# The cell of Bi₂Te₃ by the direct route: PBE+D3(BJ)

Two kinds of force set the cell of bismuth telluride. Five atomic planes, Te–Bi–Te–Bi–Te, form a layer held together by strong ionic-covalent bonds, and these bonds fix the in-plane lattice constant a. Neighbouring layers meet tellurium to tellurium and attract each other only weakly. The long axis c spans three layers and three gaps, so it feels both forces and yields most easily to the weak one.

That decides the level of theory. Plain PBE describes the bonds fairly well, usually a little too long, but has no long-range dispersion, so the gaps are free to open. LDA closes such gaps through a general overbinding that shortens the bonds too. PBE+D3(BJ) keeps PBE for the bonds and adds a damped pairwise attraction, at almost no extra cost per step. The random-phase approximation would derive the dispersion from the electronic response instead of tabulated coefficients, at a cost higher by orders of magnitude. Spin-orbit coupling, strong in bismuth, would make each step several times dearer; it is essential for the bands, but often left out of a first relaxation. A PBE relaxation with a coarse mesh and a low cutoff serves as a check on how much the choice matters.

The measured cell comes from "Unexplored photoluminescence from bulk and mechanically exfoliated few layers of Bi2Te3" (2018, arXiv:1806.02025). A flux-grown crystal was powdered, and its room-temperature diffraction pattern was fitted by the Rietveld method.

| quantity, as the paper describes it | measured | unit | conditions | method | source |
| --- | --- | --- | --- | --- | --- |
| a = b, hexagonal setting | 4.3866 ± 0.0002 | Å | – | powder X-ray diffraction | this paper |
| c, hexagonal setting | 30.4978 ± 0.0013 | Å | – | powder X-ray diffraction | this paper |

The stated errors don't cover the wavelength, which sets the scale of both axes. The paper labels its radiation Cu Kα₁ but gives 1.5418 Å, the customary mean for the unresolved Kα doublet; Kα₁ itself is shorter by roughly 0.08 %. If the label is right and the number was used in the fit, both axes are too long by that fraction, more than ten times the stated errors. The paper's fringe spacing of 0.21 nm from electron microscopy is too coarse to decide this. Its space group, written R3m (D5), is evidently R3̄m without the bar, the symmetry of the model here.

The calculation was run with VASP 6.6.1 in two stages. The first relaxation started from a database structure with practically the measured cell; the second, shown here, starts from its result with a plane-wave basis rebuilt for the new cell.

Input:

```
=== INCAR ===
ALGO     = Normal         # electronic algorithm
EDIFF    = 1E-7           # SCF threshold, eV
EDIFFG   = -0.005         # ionic threshold
ENCUT    = 600            # plane-wave cutoff, eV
GGA      = PE             # functional
IBRION   = 2              # ionic algorithm
ISIF     = 3              # what is computed and relaxed
ISMEAR   = 0              # smearing method
IVDW     = 12             # dispersion correction
LASPH    = T              # aspherical terms in the spheres
LCHARG   = F              # write CHGCAR
LREAL    = F              # projectors in reciprocal space
LWAVE    = F              # write WAVECAR
NELM     = 80             # most SCF steps
NSW      = 90             # ionic steps
PREC     = Accurate       # precision mode
SIGMA    = 0.03           # smearing width, eV
=== KPOINTS ===
k-points
0
Gamma
  7 7 7
=== POSCAR ===
Bi2Te3
1.0
    2.1936658222      1.2665135529     10.0954916190
   -2.1936658222      1.2665135529     10.0954916190
    0.0000000000     -2.5330271060     10.0954916190
  Bi              Te
     2     3
Direct
     0.4001047861425223    0.4001047861425223    0.4001047861425223
     0.5998952138574775    0.5998952138574775    0.5998952138574775
     0.0000000000000000    0.0000000000000000    0.0000000000000000
     0.2093171252892217    0.2093171252892217    0.2093171252892217
     0.7906828747107782    0.7906828747107782    0.7906828747107782
=== PAW datasets ===
Bi_d Te (PBE set)
[the cell comes from an earlier relaxation]
```

Launched with:

```
mpirun -np 1 vasp_std > vasp.out
```

Output ([...] marks what is left out):

```
--- OSZICAR ---
   1 F= -.20575146E+02 E0= -.20575146E+02  d E =-.205751E+02
   2 F= -.20575157E+02 E0= -.20575157E+02  d E =-.110662E-04
   3 F= -.20575163E+02 E0= -.20575163E+02  d E =-.172210E-04
   4 F= -.20575163E+02 E0= -.20575163E+02  d E =-.174197E-04
   5 F= -.20575168E+02 E0= -.20575168E+02  d E =-.531452E-05
   6 F= -.20575180E+02 E0= -.20575180E+02  d E =-.173450E-04
--- OUTCAR ---
 Subroutine INISYM returns: Found 12 space group operations
 Found     44 irreducible k-points:
[...]
  in kB       0.08991     0.08991    -0.01407     0.00000     0.00000     0.00000
  external pressure =        0.06 kB  Pullay stress =        0.00 kB
[...]
 VOLUME and BASIS-vectors are now :
  energy-cutoff  :      600.00
  volume of cell :      168.14
      direct lattice vectors                 reciprocal lattice vectors
     2.193067493  1.266168107 10.091928403     0.227991159  0.131630757  0.033029697
    -2.193067493  1.266168107 10.091928403    -0.227991159  0.131630757  0.033029697
     0.000000000 -2.532336215 10.091928403     0.000000000 -0.263261514  0.033029697
[...]
 POSITION                                       TOTAL-FORCE (eV/Angst)
      0.00000     -0.00000     12.11409         0.000000     -0.000000      0.004325
      0.00000     -0.00000     18.16170         0.000000      0.000000     -0.004325
      0.00000      0.00000      0.00000         0.000000      0.000000     -0.000000
      0.00000     -0.00000      6.33522         0.000000      0.000000     -0.004012
      0.00000     -0.00000     23.94057         0.000000     -0.000000      0.004012
[...]
  FREE ENERGIE OF THE ION-ELECTRON SYSTEM (eV)
  free  energy   TOTEN  =       -20.5751804991 eV
  energy  without entropy=      -20.5751804991  energy(sigma->0) =      -20.57518050
[...]
 reached required accuracy - stopping structural energy minimisation
[...]
```

It took 57 min of wall time (56 min of CPU time) on 1 MPI rank of AMD EPYC 9R45 96, shared host; peak memory 1.2 GiB.

In the input, `IVDW = 12` switches on D3(BJ), `ISIF = 3` frees cell and atoms together, and `ENCUT = 600` keeps the stress from being spoiled by an incomplete basis. No line requests spin-orbit coupling. In the output, the 12 symmetry operations confirm R3̄m, and the external pressure of 0.06 kB is negligible. The energies with and without entropy agree to every printed digit, so the smearing does no harm. The lattice constants are read from the final direct vectors: a is twice 2.193067493 Å, and c is three times 10.091928403 Å. The first stage took a further 71 minutes of CPU time.

| quantity | unit | measured | PBE+D3(BJ): value, miss | PBE, coarse k mesh, 300 eV: value, miss |
| --- | --- | --- | --- | --- |
| lattice constant a | Å | 4.3866 ± 0.0002 | 4.386, 0.000 | 4.446, +0.059 (+1.4 %) |
| lattice constant c | Å | 30.4978 ± 0.0013 | 30.276, −0.222 (−0.7 %) | 32.004, +1.507 (+4.9 %) |

PBE makes c 4.9 % and a 1.4 % too long, while PBE+D3(BJ) leaves c 0.7 % short and puts a on the measured value. The two levels differ in more than dispersion: the PBE check used a 4×4×4 mesh instead of 7×7×7, a cutoff of 300 eV instead of 600 eV, and a bismuth dataset without the d electrons in the valence. An incomplete basis usually makes a relaxed cell too small, so the low cutoff is unlikely to have caused the swelling. A PBE relaxation with the mesh, cutoff and datasets of PBE+D3(BJ) ran out of time, its cell having grown from 169.36 to 178.18 Å³. It backs the swelling but not yet the 4.9 % in c: half of a stood at 2.2331383 Å, beyond the coarse result, whereas a third of c had reached only 10.3145011 Å, against 10.7 Å in the coarse run, and the cell was still growing. Missing dispersion is therefore the probable main cause, though neither its exact share nor the size of the PBE error in c can be read from these runs.

The agreement of PBE+D3(BJ) in a is closer than it should be. The computed nuclei are static, whereas zero-point motion and warming to room temperature lengthen a lattice by roughly 0.1 to 0.5 %, on recalled experience. A faultless static calculation would fall short of the measured a by about that much, so this one is probably slightly too long in the plane. Across the layers the recalled allowance is roughly 0.3 to 0.6 %, which covers much of the miss in c but perhaps not all.

One other level finished, with the same mesh and cutoff as PBE+D3(BJ).

| quantity | unit | measured | PBEsol: value, miss |
| --- | --- | --- | --- |
| lattice constant a | Å | 4.3866 ± 0.0002 | 4.383, −0.004 (−0.1 %) |
| lattice constant c | Å | 30.4978 ± 0.0013 | 30.252, −0.246 (−0.8 %) |

PBEsol has no dispersion term, yet it lands on nearly the same cell. The two levels differ by 0.003 Å in a and 0.024 Å in c, well within the thermal allowance, so neither can be called nearer. Adding D3 to PBE probably removed most of a large error, though the finer settings changed along with it; choosing it over PBEsol gained nothing visible here. Relaxations with AM05 and RPBE were planned but not finished in time. An LDA relaxation also timed out, its cell having shrunk to 164.21 Å³ by then.

The remaining shortfall in c seems not to be confined to the gap. The Te–Te distance across it is 3.614 Å with PBE+D3(BJ) and 3.628 Å with PBEsol, against 3.64 Å in the database structure. The longer Bi–Te bond inside the layer is also short, at 3.241 and 3.235 Å against 3.25 Å. The database coordinates are rounded, however (0.400 for Bi), and come from another sample, so differences this small are only suggestive. An overly strong D3 attraction can't be the common cause, since PBEsol has none.

The sample is an unlikely culprit, though the paper reports only the 2:3 ratio weighed in, not a measured composition. The Dirac point lies 300 meV below the Fermi level, which suggests some excess electrons, although the paper takes the absence of bulk bands there as a sign of few defects. More to the point, the usual c of Bi₂Te₃, recalled as 30.5 Å, is the value measured here.

The largest doubt is the missing spin-orbit coupling. The paper's own GGA calculations include it, but they address the electronic structure, not the relaxed cell. In theory it should weaken the bonds between bismuth and tellurium p states and so lengthen them, and with them a, which already leaves no room for thermal expansion. Its effect on c could go either way, since it may also draw the layers closer across the gap. Which way each axis moves could be settled by repeating the PBE+D3(BJ) relaxation with the coupling switched on.

Results with r2SCAN are not shown here.
